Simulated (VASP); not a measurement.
# LaHg2 (P-3m1) in VASP: a series of runs

Runs on LaHg2. Level: PBEsol. Tasks: electric field gradients, single point.

Program: VASP 6.6.1. These are calculated values, not measurements. Logs are shortened: lines on timing, memory, paths and dates and some standing lists are left out, and cuts for length are marked.

## Step 1: The cell of the first run

It takes space group P-3m1 (No. 164, trigonal). The conventional cell has a = 4.960 Å, b = 4.960 Å, c = 3.650 Å, α = 90.00°, β = 90.00°, γ = 120.00°. Within 4.3 Å of La (site symmetry -3m) lie 12 Hg at 3.30 to 3.50 Å and 2 La at 3.65 Å. Within 3.8 Å of Hg (site symmetry 3m) lie 5 Hg at 2.89 to 3.65 Å and 6 La at 3.30 to 3.50 Å.

## Step 2: Electric field gradients, PBEsol

File INCAR:

```
PREC = Accurate
ENCUT = 520
EDIFF = 1E-8
ISMEAR = -1
SIGMA = 0.03
LREAL = False
LASPH = True
NELM = 100
ALGO = Normal
ISIF = 2
LWAVE = False
LCHARG = False
GGA = PS
LEFG = True
NBANDS = 24
```

File KPOINTS:

```
Automatic mesh
0
Gamma
  10 10 11
```

File POSCAR:

```
LaHg2
1.0
    4.9600017309      0.0000000000      0.0000000000
   -2.4800008654      4.2954875017      0.0000000000
    0.0000000000      0.0000000000      3.6500000000
La Hg
1 2
Direct
    0.0000000000      0.0000000000      0.0000000000
    0.3333333333      0.6666666667      0.4500000000
    0.6666666667      0.3333333333      0.5500000000
```

Potentials or basis: VASP PAW PBE potentials, release 64 (La, Hg).

Started as:

```
$ cat potpaw_PBE.64/La/POTCAR potpaw_PBE.64/Hg/POTCAR > POTCAR
$ mpirun -np 1 vasp_std > vasp.out
```

OUTCAR:

```text
PREC = Accurate
   ENCUT = 520
   EDIFF = 1E-8
   ISMEAR = -1
   LREAL = False
   LASPH = True
   NELM = 100
   ISIF = 2
   GGA = PS

 ion  position               nearest neighbor table
   1  0.000  0.000  0.000-   2 3.30   3 3.30   2 3.30   3 3.30   3 3.30   2 3.30   3 3.50   2 3.50
                             2 3.50   3 3.50   3 3.50   2 3.50
   2  0.333  0.667  0.450-   3 2.89   3 2.89   3 2.89   1 3.30   1 3.30   1 3.30   1 3.50   1 3.50
                             1 3.50
   3  0.667  0.333  0.550-   2 2.89   2 2.89   2 2.89   1 3.30   1 3.30   1 3.30   1 3.50   1 3.50
                             1 3.50

  LATTYP: Found a hexagonal cell.
 ALAT       =     4.9600017309
 C/A-ratio  =     0.7358868400

  Lattice vectors:

 A1 = (   4.9600017309,   0.0000000000,   0.0000000000)
 A2 = (  -2.4800008654,   4.2954875017,   0.0000000000)
 A3 = (   0.0000000000,   0.0000000000,   3.6500000000)

Analysis of symmetry for initial positions (statically):
=====================================================================
 Subroutine PRICEL returns:
 Original cell was already a primitive cell.

 Routine SETGRP: Setting up the symmetry group for a
 hexagonal supercell.

 Subroutine GETGRP returns: Found 12 space group operations
 (whereof 12 operations were pure point group operations)
 out of a pool of 24 trial point group operations.

The static configuration has the point symmetry D_3d.

Analysis of symmetry for dynamics (positions and initial velocities):
=====================================================================
 Subroutine PRICEL returns:
 Original cell was already a primitive cell.

 Routine SETGRP: Setting up the symmetry group for a
 hexagonal supercell.

 Subroutine GETGRP returns: Found 12 space group operations
 (whereof 12 operations were pure point group operations)
 out of a pool of 24 trial point group operations.

The dynamic configuration has the point symmetry D_3d.

 Subroutine INISYM returns: Found 12 space group operations
 (whereof 12 operations are pure point group operations),
 and found     1 'primitive' translations

----------------------------------------------------------------------------------------

                                     Primitive cell
[... 126 lines left out ...]
  volume of cell :       77.77
 maximum number of plane-waves:      2114
 NGX is ok and might be reduce to    40
   NGX = 19   NGY = 19   NGZ = 13

 number of electron      35.0000001 magnetization

 Free energy of the ion-electron system (eV)
  ---------------------------------------------------
  ext. energy  EPLUGINS =         0.00000000
  ---------------------------------------------------
  free energy    TOTEN  =        -8.17344064 eV

  energy without entropy =       -8.16602567  energy(sigma->0) =       -8.16973316

 E-fermi :   5.7461     XC(G=0): -10.8291

 val. band max:        5.7456757527   @ k =   0.1000   0.1000   0.0909
 cond. band min:       5.7524853936   @ k =   0.0000   0.0000   0.2727
 fundamental gap:      0.0068096409
 Fermi energy:         5.7461050761

 k-point     1 :       0.0000    0.0000    0.0000
  band No.  band energies     occupation
      1     -27.2624      2.00000
      2     -10.9902      2.00000
      3     -10.9902      2.00000
      4     -10.5361      2.00000
      5      -2.7038      2.00000
      6      -1.9029      2.00000
[... 637 lines left out ...]
     23       7.5938      0.00000
     24       7.6509      0.00000

 [... further k-points ...]
[... 5 lines left out ...]
  --------------------------------------------------------------------------------------
  -------------------------------------------------------------------------------------
  Total       -0.0278475     -0.0278475     -0.7564956     -0.0000000      0.0000000      0.0000000
  in kB       -0.5737319     -0.5737319    -15.5858266     -0.0000000      0.0000000      0.0000000
  external PRESSURE =      -5.5777635 kB  Pullay stress =       0.0000000 kB

 VOLUME and BASIS-vectors are now :
 -----------------------------------------------------------------------------
  energy-cutoff  :      520.00
  volume of cell :       77.77
      direct lattice vectors                 reciprocal lattice vectors
     4.960001731  0.000000000  0.000000000     0.201612833  0.116401223  0.000000000
    -2.480000865  4.295487502  0.000000000     0.000000000  0.232802447  0.000000000
     0.000000000  0.000000000  3.650000000     0.000000000  0.000000000  0.273972603

 POSITION                                       TOTAL-FORCE (eV/Angst)
 -----------------------------------------------------------------------------------
      0.00000      0.00000      0.00000        -0.000000      0.000000      0.000000
     -0.00000      2.86366      1.64250         0.000000     -0.000000      0.277281
      2.48000      1.43183      2.00750        -0.000000      0.000000     -0.277281
 -----------------------------------------------------------------------------------
    total drift:                                0.000000     -0.000000      0.000000

  FREE ENERGIE OF THE ION-ELECTRON SYSTEM (eV)
  ---------------------------------------------------
  free  energy   TOTEN  =        -8.1734406382 eV

  energy  without entropy=       -8.1660256746  energy(sigma->0) =       -8.16973316

 Electric field gradients (V/A^2)
---------------------------------------------------------------------
 ion       V_xx      V_yy      V_zz      V_xy      V_xz      V_yz
---------------------------------------------------------------------
   1     -39.813   -39.813    79.626     0.000     0.000    -0.000
   2    -136.371  -136.370   272.741     0.000     0.000    -0.000
   3    -136.371  -136.370   272.741     0.000     0.000    -0.000
---------------------------------------------------------------------

 Electric field gradients after diagonalization (V/A^2)
 (convention: |V_zz| > |V_xx| > |V_yy|)
----------------------------------------------------------------------
 ion       V_xx      V_yy      V_zz     asymmetry (V_yy - V_xx)/ V_zz
----------------------------------------------------------------------
   1     -39.814   -39.813    79.626       0.000
   2    -136.371  -136.370   272.741       0.000
   3    -136.371  -136.370   272.741       0.000
----------------------------------------------------------------------

           NMR quadrupolar parameters

 Cq : quadrupolar parameter    Cq=e*Q*V_zz/h
 eta: asymmetry parameters     (V_yy - V_xx)/ V_zz
 Q  : nuclear electric quadrupole moment in mb (millibarn)
----------------------------------------------------------------------
 ion       Cq(MHz)       eta       Q (mb)
----------------------------------------------------------------------
   1       0.193       0.000       1.000
   2       0.659       0.000       1.000
   3       0.659       0.000       1.000
----------------------------------------------------------------------
```

stdout:

```text
POSCAR found type information on POSCAR LaHg
 POSCAR found :  2 types and       3 ions
 scaLAPACK will be used
 -----------------------------------------------------------------------------
|                                                                             |
|                                                                             |
|     You enforced a specific xc type in the INCAR file but a different       |
|     I HOPE YOU KNOW WHAT YOU ARE DOING!                                     |
|                                                                             |
 -----------------------------------------------------------------------------

 LDA part: xc-table for (Slater+PW92), standard interpolation
 POSCAR, INCAR and KPOINTS ok, starting setup
 FFT: planning ... GRIDC
 FFT: planning ... GRID_SOFT
 FFT: planning ... GRID
 WAVECAR not read
 entering main loop
ion   1

ion   2

ion   3
```

Wall time 5 min (1 thread of Intel Xeon Platinum 8375C at 2.90GHz (Ice Lake), shared host); peak memory 0.39 GiB.

Results:

* Free energy: -8.1734 eV
* Pressure: -0.6 GPa
* Largest force: 0.277 eV/Å
* Band gap on the k mesh: zero (an odd number of electrons rules out a gap without spin polarisation)
* Largest electric field gradient by atom: La +79.6; Hg +272.7 V/Å²

Forces in eV/Å, atoms in the order of the input:
```
La   0.000  0.000  0.000
Hg   0.000  0.000  0.277
Hg   0.000  0.000 -0.277
```

Levels at points of the mesh, in eV from the Fermi level:
| k point | band 13 | band 14 | band 15 | band 16 | band 17 | band 18 | band 19 | band 20 | band 21 | band 22 |
| --- | --- | --- | --- | --- | --- | --- | --- | --- | --- | --- |
| (0.00, 0.00, 0.00) | -6.98 | -6.73 | -6.73 | -1.00 | -1.00 | -0.49 | -0.20 | 1.62 | 1.62 | 1.82 |
| (0.50, 0.00, 0.00) | -6.69 | -6.56 | -5.26 | -5.10 | -0.46 | -0.01 | 1.61 | 1.69 | 1.81 | 1.84 |

Electric field gradients, principal values (V/Å²):
| atom | least | middle | greatest (by size) |
| --- | --- | --- | --- |
| 1 La | -39.813 | -39.814 | 79.626 |
| 2 Hg | -136.370 | -136.371 | 272.741 |
| 3 Hg | -136.370 | -136.371 | 272.741 |

Caveat: without QUAD_EFG the Cq values of the log hold for a quadrupole moment of 1 mb, not for the nuclei; the PAW data sets were made with another functional, which shifts forces and pressure a little; spin-orbit coupling is left out, which moves the levels of the heavy elements.

## Step 3: Single point, PBEsol

POSCAR is that of step 2.

File INCAR.step1:

```
PREC     = Accurate       # precision mode
ENCUT    = 520            # plane-wave cutoff, eV
EDIFF    = 1E-6           # SCF threshold, eV
ISMEAR   = -1             # smearing method
SIGMA    = 0.03           # smearing width, eV
LREAL    = False          # projectors in reciprocal space
LASPH    = True           # aspherical terms in the spheres
NELM     = 80             # most SCF steps
ALGO     = Normal         # electronic algorithm
ISIF     = 2              # what is computed and relaxed
LWAVE    = False          # write WAVECAR
LCHARG   = True           # write CHGCAR
LMAXMIX  = 6              # l up to which the mixer works
GGA      = PS             # functional
NBANDS   = 24             # bands
```

File KPOINTS.step1:

```
Automatic mesh
0
Gamma
  10 10 11
```

File INCAR.step2:

```
PREC     = Accurate       # precision mode
ENCUT    = 520            # plane-wave cutoff, eV
EDIFF    = 1E-6           # SCF threshold, eV
ISMEAR   = -5             # smearing method
SIGMA    = 0.03           # smearing width, eV
LREAL    = False          # projectors in reciprocal space
LASPH    = True           # aspherical terms in the spheres
NELM     = 80             # most SCF steps
ALGO     = Normal         # electronic algorithm
ISIF     = 2              # what is computed and relaxed
LWAVE    = False          # write WAVECAR
LCHARG   = False          # write CHGCAR
LMAXMIX  = 6              # l up to which the mixer works
GGA      = PS             # functional
LORBIT   = 11             # projections on sites
NEDOS    = 1001           # points of the DOS
ICHARG   = 11             # starting density
```

File KPOINTS.step2:

```
Automatic mesh
0
Gamma
  15 15 17
```

Potentials or basis: VASP PAW PBE potentials, release 64 (La, Hg).

Started as:

```
$ cat potpaw_PBE.64/La/POTCAR potpaw_PBE.64/Hg/POTCAR > POTCAR
$ cp INCAR.step1 INCAR
$ cp KPOINTS.step1 KPOINTS
$ mpirun -np 1 vasp_std > vasp.out
$ cp INCAR.step2 INCAR
$ cp KPOINTS.step2 KPOINTS
$ mpirun -np 1 vasp_std > vasp.out
```

Wall time 21 min (1 thread of Intel Xeon 8259CL, shared host); peak memory 0.8 GiB.

The run converged. Its results:

```yaml
Valence_electrons_inside_the_program's_atomic_spheres: La 8.50; Hg 10.56
```

Levels at points of the mesh, in eV from the Fermi level:
```
           k point  band 13  band 14  band 15  band 16  band 17  band 18  band 19  band 20  band 21
(0.00, 0.00, 0.00)    -7.00    -6.75    -6.75    -1.02    -1.02    -0.52    -0.23     1.59     1.59
```

Caveat: the PAW data sets were made with another functional, which shifts forces and pressure a little; spin-orbit coupling is left out, which moves the levels of the heavy elements; tetrahedron occupations give inexact forces and stress in metals.
